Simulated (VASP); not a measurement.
# TaP3 (P6_3/mmc) in VASP: a series of runs

The runs below take TaP3 through single point, relaxation of cell and atoms, with PBE.

Program: VASP 6.6.1. These are calculated values, not measurements. Logs are shortened: lines on timing, memory, paths and dates and some standing lists are left out, and cuts for length are marked.

## Step 1: The cell of the first run

The structure is hexagonal, space group P6_3/mmc (No. 194). Conventional cell: a = 5.638 Å, b = 5.638 Å, c = 4.677 Å, α = 90.00°, β = 90.00°, γ = 120.00°. Within 3.6 Å of Ta (site symmetry -6m2) lie 12 P at 2.71 to 2.83 Å. P (site symmetry mm2) has 6 P at 2.36 to 3.01 Å and 4 Ta at 2.71 to 2.83 Å within 3.1 Å.

## Step 2: Single point, PBE

Input file INCAR:

```
  ALGO = Normal
  EDIFF = 1E-6
  ENCUT = 500
  GGA = PE
  GGA_COMPAT = False
  ISIF = 2
  ISMEAR = 0
  LASPH = True
  LCHARG = False
  LREAL = False
  LWAVE = False
  NBANDS = 36
  NELM = 120
  PREC = Accurate
  SIGMA = 0.2
```

Input file KPOINTS:

```
k-points
0
Gamma
  3 3 3
```

Input file POSCAR:

```
TaP3
1.0
    5.6377262909      0.0000000026      0.0000000000
   -2.8188631477      4.8824141862      0.0000000000
    0.0000000000      0.0000000000      4.6774448528
Ta P
2 6
Direct
    0.6666666667      0.3333333333      0.2500000000
    0.3333333333      0.6666666667      0.7500000000
    0.1935200198      0.3870400396      0.2500000000
    0.1935200198      0.8064799802      0.2500000000
    0.6129599604      0.8064799802      0.2500000000
    0.3870400396      0.1935200198      0.7500000000
    0.8064799802      0.1935200198      0.7500000000
    0.8064799802      0.6129599604      0.7500000000
```

Potentials or basis: VASP PAW PBE potentials, release 64 (Ta_pv, P).

Command:

```console
> cat potpaw_PBE.64/Ta_pv/POTCAR potpaw_PBE.64/P/POTCAR > POTCAR
> mpirun -np 1 vasp_std > vasp.out
```

OUTCAR:

```text
EDIFF = 1E-6
   ENCUT = 500
   GGA = PE
   ISIF = 2
   ISMEAR = 0
   LASPH = True
   LREAL = False
   NELM = 120
   PREC = Accurate

 ion  position               nearest neighbor table
   1  0.667  0.333  0.250-   7 2.71   7 2.71   8 2.71   8 2.71   6 2.71   6 2.71   5 2.83   3 2.83
                             4 2.83   4 2.83   5 2.83   3 2.83
   2  0.333  0.667  0.750-   4 2.71   4 2.71   3 2.71   3 2.71   5 2.71   5 2.71   6 2.83   8 2.83
                             7 2.83   7 2.83   6 2.83   8 2.83
   3  0.194  0.387  0.250-   4 2.36   5 2.36   2 2.71   2 2.71   1 2.83   1 2.83
   4  0.194  0.806  0.250-   3 2.36   5 2.36   2 2.71   2 2.71   1 2.83   1 2.83
   5  0.613  0.806  0.250-   3 2.36   4 2.36   2 2.71   2 2.71   1 2.83   1 2.83
   6  0.387  0.194  0.750-   8 2.36   7 2.36   1 2.71   1 2.71   2 2.83   2 2.83
   7  0.806  0.194  0.750-   8 2.36   6 2.36   1 2.71   1 2.71   2 2.83   2 2.83
   8  0.806  0.613  0.750-   7 2.36   6 2.36   1 2.71   1 2.71   2 2.83   2 2.83

  LATTYP: Found a hexagonal cell.
 ALAT       =     5.6377262909
 C/A-ratio  =     0.8296686663

  Lattice vectors:

 A1 = (   5.6377262909,   0.0000000026,   0.0000000000)
 A2 = (  -2.8188631477,   4.8824141862,   0.0000000000)
 A3 = (   0.0000000000,   0.0000000000,   4.6774448528)

Analysis of symmetry for initial positions (statically):
=====================================================================
 Subroutine PRICEL returns:
 Original cell was already a primitive cell.

 Routine SETGRP: Setting up the symmetry group for a
 hexagonal supercell.

 Subroutine GETGRP returns: Found 24 space group operations
 (whereof 12 operations were pure point group operations)
 out of a pool of 24 trial point group operations.

The static configuration has the point symmetry D_3d.
 The point group associated with its full space group is D_6h.

Analysis of symmetry for dynamics (positions and initial velocities):
=====================================================================
 Subroutine PRICEL returns:
 Original cell was already a primitive cell.

 Routine SETGRP: Setting up the symmetry group for a
 hexagonal supercell.

 Subroutine GETGRP returns: Found 24 space group operations
 (whereof 12 operations were pure point group operations)
 out of a pool of 24 trial point group operations.

The dynamic configuration has the point symmetry D_3d.
 The point group associated with its full space group is D_6h.

 Subroutine INISYM returns: Found 24 space group operations
 (whereof 12 operations are pure point group operations),
 and found     1 'primitive' translations

----------------------------------------------------------------------------------------

                                     Primitive cell

  volume of cell :     128.7500

  direct lattice vectors                    reciprocal lattice vectors
     5.637726291  0.000000003  0.000000000     0.177376472  0.102408354  0.000000000
    -2.818863148  4.882414186  0.000000000    -0.000000000  0.204816708  0.000000000
     0.000000000  0.000000000  4.677444853     0.000000000  0.000000000  0.213791938

  length of vectors
     5.637726291  5.637726291  4.677444853     0.204816708  0.204816708  0.213791938

  position of ions in fractional coordinates (direct lattice)
     0.666666667  0.333333333  0.250000000
     0.333333333  0.666666667  0.750000000
     0.193520020  0.387040040  0.250000000
     0.193520020  0.806479980  0.250000000
     0.612959960  0.806479980  0.250000000
     0.387040040  0.193520020  0.750000000
     0.806479980  0.193520020  0.750000000
     0.806479980  0.612959960  0.750000000

  ion indices of the primitive-cell ions
   primitive index   ion index
                 1           1
                 2           2
                 3           3
                 4           4
                 5           5
                 6           6
                 7           7
                 8           8

----------------------------------------------------------------------------------------

 KPOINTS: k-points

Automatic generation of k-mesh.
 Grid dimensions read from file:
 generate k-points for:    3    3    3

 Generating k-lattice:

  Cartesian coordinates                     Fractional coordinates (reciprocal lattice)
     0.059125491  0.034136118  0.000000000     0.333333333  0.000000000  0.000000000
    -0.000000000  0.068272236  0.000000000     0.000000000  0.333333333  0.000000000
     0.000000000  0.000000000  0.071263979     0.000000000  0.000000000  0.333333333

  Length of vectors
     0.068272236  0.068272236  0.071263979

  Shift w.r.t. Gamma in fractional coordinates (k-lattice)
     0.000000000  0.000000000  0.000000000

 Subroutine IBZKPT returns following result:
 ===========================================

 Found      6 irreducible k-points:

 Following reciprocal coordinates:
            Coordinates               Weight
  0.000000  0.000000  0.000000      1.000000
  0.333333 -0.000000  0.000000      6.000000
  0.333333  0.333333  0.000000      2.000000
  0.000000  0.000000  0.333333      2.000000
  0.333333 -0.000000  0.333333     12.000000
  0.333333  0.333333  0.333333      4.000000
   k-points           NKPTS =      6   k-points in BZ     NKDIM =      6   number of bands    NBANDS=     36
   number of dos      NEDOS =    301   number of ions     NIONS =      8
   total plane-waves  NPLWV =  63504
   dimension x,y,z NGX =    42 NGY =   42 NGZ =   36
   dimension x,y,z NGXF=    84 NGYF=   84 NGZF=   72
   ions per type =               2   6
   NGX,Y,Z   is equivalent  to a cutoff of  12.39, 12.39, 12.80 a.u.
   NGXF,Y,Z  is equivalent  to a cutoff of  24.77, 24.77, 25.59 a.u.
 SYSTEM =  unknown system
   PREC   = accura    normal or accurate (medium, high low for compatibility)
   ISTART =      0    job   : 0-new  1-cont  2-samecut
   ICHARG =      2    charge: 1-file 2-atom 10-const
   ISPIN  =      1    spin polarized calculation?
   LNONCOLLINEAR =      F non collinear calculations
   LSORBIT =      F    spin-orbit coupling
   LASPH  =      T    aspherical Exc in radial PAW
   ENCUT  =  500.0 eV  36.75 Ry    6.06 a.u.  10.28 10.28  8.53*2*pi/ulx,y,z
   NELM   =    120;   NELMIN=  2; NELMDL= -5     # of ELM steps
   EDIFF  = 0.1E-05   stopping-criterion for ELM
   LREAL  =      F    real-space projection
   EDIFFG = 0.1E-04   stopping-criterion for IOM
   NSW    =      0    number of steps for IOM
   IBRION =     -1    ionic relax: 0-MD 1-quasi-New 2-CG
   NFREE  =      0    steps in history (QN), initial steepest desc. (CG)
   ISIF   =      2    stress and relaxation
   ISYM   =      2    0-nonsym 1-usesym 2-fastsym
   POTIM  = 0.5000    time-step for ionic-motion
   TEBEG  =    0.0;   TEEND  =   0.0 temperature during run
   PSTRESS=    0.0 pullay stress
   NELECT =      52.0000    total number of electrons
   NUPDOWN=      -1.0000    fix difference up-down
   EMIN   =  10.00;   EMAX   =-10.00  energy-range for DOS
   EFERMI =   0.00;   METHOD = LEGACY
   ISMEAR =     0;   SIGMA  =   0.20  broadening in eV -4-tet -1-fermi 0-gaus
   EFERMI_NEDOS =   21; number of points for ismear=-14 and -15
   IALGO  =     38    algorithm
   IMIX   =      4    mixing-type and parameters
     AMIX     =   0.40;   BMIX     =  1.00
     AMIX_MAG =   1.60;   BMIX_MAG =  1.00
  volume/ion in A,a.u.               =      16.09       108.61
  Fermi-wavevector in a.u.,A,eV,Ry     =   1.210116  2.286787 19.924096  1.464380
  Thomas-Fermi vector in A             =   2.345672
   LORBIT       =      0    0 simple, 1 ext, 2 COOP (PROOUT), +10 PAW based schemes
   GGA     = PE    functional components
   LHFCALC =     F    Hartree Fock is set to
   AEXX    =    0.0000 exact exchange contribution
   IVDW    =     0    specifies the selected vdW correction
   LEPSILON=     F    determine dielectric tensor
   LRPA    =     F    only Hartree local field effects (RPA)
 non-spin polarized calculation
 Gauss-broadening in eV      SIGMA  =   0.20
  energy-cutoff  :      500.00
  volume of cell :      128.75
 maximum number of plane-waves:      3299
 NGX is ok and might be reduce to    42
   NGX = 21   NGY = 21   NGZ = 17

 number of electron      52.0000013 magnetization

 Free energy of the ion-electron system (eV)
  ---------------------------------------------------
  ext. energy  EPLUGINS =         0.00000000
  ---------------------------------------------------
  free energy    TOTEN  =       -54.35768648 eV

  energy without entropy =      -54.26954248  energy(sigma->0) =      -54.31361448

 E-fermi :   8.3055     XC(G=0): -11.4445

 val. band max:        8.2182113914   @ k =   0.0000   0.0000   0.0000
 cond. band min:       8.3720836463   @ k =   0.0000   0.0000   0.3333
 fundamental gap:      0.1538722548
 Fermi energy:         8.3054542234

 k-point     1 :       0.0000    0.0000    0.0000
  band No.  band energies     occupation
      1     -26.8094      2.00000
      2     -26.8094      2.00000
      3     -26.7852      2.00000
      4     -26.7852      2.00000
      5     -26.7207      2.00000
      6     -26.6957      2.00000
[... 28 lines left out ...]
     35      11.6705      0.00000
     36      11.7562      0.00000

 k-point     2 :       0.3333   -0.0000    0.0000
  band No.  band energies     occupation
      1     -26.8121      2.00000
      2     -26.8068      2.00000
      3     -26.7894      2.00000
      4     -26.7830      2.00000
      5     -26.7154      2.00000
      6     -26.7009      2.00000
[... 28 lines left out ...]
     35      11.5809      0.00000
     36      11.6834      0.00000

 k-point     3 :       0.3333    0.3333    0.0000
  band No.  band energies     occupation
      1     -26.8149      2.00000
      2     -26.7982      2.00000
      3     -26.7982      2.00000
      4     -26.7811      2.00000
      5     -26.7082      2.00000
      6     -26.7082      2.00000
[... 28 lines left out ...]
     35      12.0218      0.00000
     36      12.0234      0.00000

 k-point     4 :       0.0000    0.0000    0.3333
  band No.  band energies     occupation
      1     -26.8028      2.00000
      2     -26.8028      2.00000
      3     -26.7907      2.00000
      4     -26.7907      2.00000
      5     -26.7222      2.00000
      6     -26.7097      2.00000
[... 28 lines left out ...]
     35      11.2318      0.00000
     36      11.5848      0.00000

 k-point     5 :       0.3333   -0.0000    0.3333
  band No.  band energies     occupation
      1     -26.8043      2.00000
      2     -26.8039      2.00000
      3     -26.7953      2.00000
      4     -26.7897      2.00000
      5     -26.7174      2.00000
      6     -26.7102      2.00000
[... 28 lines left out ...]
     35      11.6018      0.00000
     36      11.8597      0.00000

 k-point     6 :       0.3333    0.3333    0.3333
  band No.  band energies     occupation
      1     -26.8059      2.00000
      2     -26.8006      2.00000
      3     -26.8006      2.00000
      4     -26.7890      2.00000
      5     -26.7128      2.00000
      6     -26.7128      2.00000
[... 28 lines left out ...]
     35      12.0840      0.00000
     36      12.4271      0.00000

------------------------ aborting loop because EDIFF is reached ----------------------------------------

  FORCE on cell =-STRESS in cart. coord.  units (eV):
  Direction    XX          YY          ZZ          XY          YZ          ZX
  --------------------------------------------------------------------------------------
  -------------------------------------------------------------------------------------
  Total       -0.1411012     -0.1411012     -0.0499894     -0.0000000     -0.0000000      0.0000000
  in kB       -1.7558764     -1.7558764     -0.6220730     -0.0000000     -0.0000000      0.0000000
  external PRESSURE =      -1.3779419 kB  Pullay stress =       0.0000000 kB

 VOLUME and BASIS-vectors are now :
 -----------------------------------------------------------------------------
  energy-cutoff  :      500.00
  volume of cell :      128.75
      direct lattice vectors                 reciprocal lattice vectors
     5.637726291  0.000000003  0.000000000     0.177376472  0.102408354  0.000000000
    -2.818863148  4.882414186  0.000000000    -0.000000000  0.204816708  0.000000000
     0.000000000  0.000000000  4.677444853     0.000000000  0.000000000  0.213791938

 POSITION                                       TOTAL-FORCE (eV/Angst)
 -----------------------------------------------------------------------------------
      2.81886      1.62747      1.16936         0.000000      0.000000      0.000000
     -0.00000      3.25494      3.50808        -0.000000     -0.000000      0.000000
     -0.00000      1.88969      1.16936        -0.000000      0.049627     -0.000000
     -1.18234      3.93757      1.16936         0.042979     -0.024814      0.000000
      1.18234      3.93757      1.16936        -0.042979     -0.024814      0.000000
      1.63652      0.94484      3.50808         0.042979      0.024814     -0.000000
      4.00121      0.94484      3.50808        -0.042979      0.024814     -0.000000
      2.81886      2.99272      3.50808         0.000000     -0.049627      0.000000
 -----------------------------------------------------------------------------------
    total drift:                                0.000000     -0.000000      0.000000

  FREE ENERGIE OF THE ION-ELECTRON SYSTEM (eV)
  ---------------------------------------------------
  free  energy   TOTEN  =       -54.3576864783 eV

  energy  without entropy=      -54.2695424813  energy(sigma->0) =      -54.31361448
```

Run time: 40 s. Hardware: 1 thread of Intel Xeon 6975P-C, shared host; peak memory 0.25 GiB.

Results:

```yaml
Free_energy: -54.3577 eV
Pressure: -0.1 GPa
Largest_force: 0.050 eV/Å
Band_gap_on_the_k_mesh: zero (band 26 reaches 8.37 eV, above the bottom of band 27 at 7.99 eV)
```

Forces on the atoms (eV/Å):
```
Ta   0.000  0.000  0.000
Ta   0.000  0.000  0.000
P    0.000  0.050  0.000
P    0.043 -0.025  0.000
P   -0.043 -0.025  0.000
P    0.043  0.025  0.000
P   -0.043  0.025  0.000
P    0.000 -0.050  0.000
```

Stress tensor (GPa, compression positive):
```
-0.18  0.00  0.00
 0.00 -0.18  0.00
 0.00  0.00 -0.06
```

Caveat: the k points lie up to 0.45 Å⁻¹ apart; spin-orbit coupling is left out, which moves the levels of the heavy elements.

(Continued in part 2 of 2.)
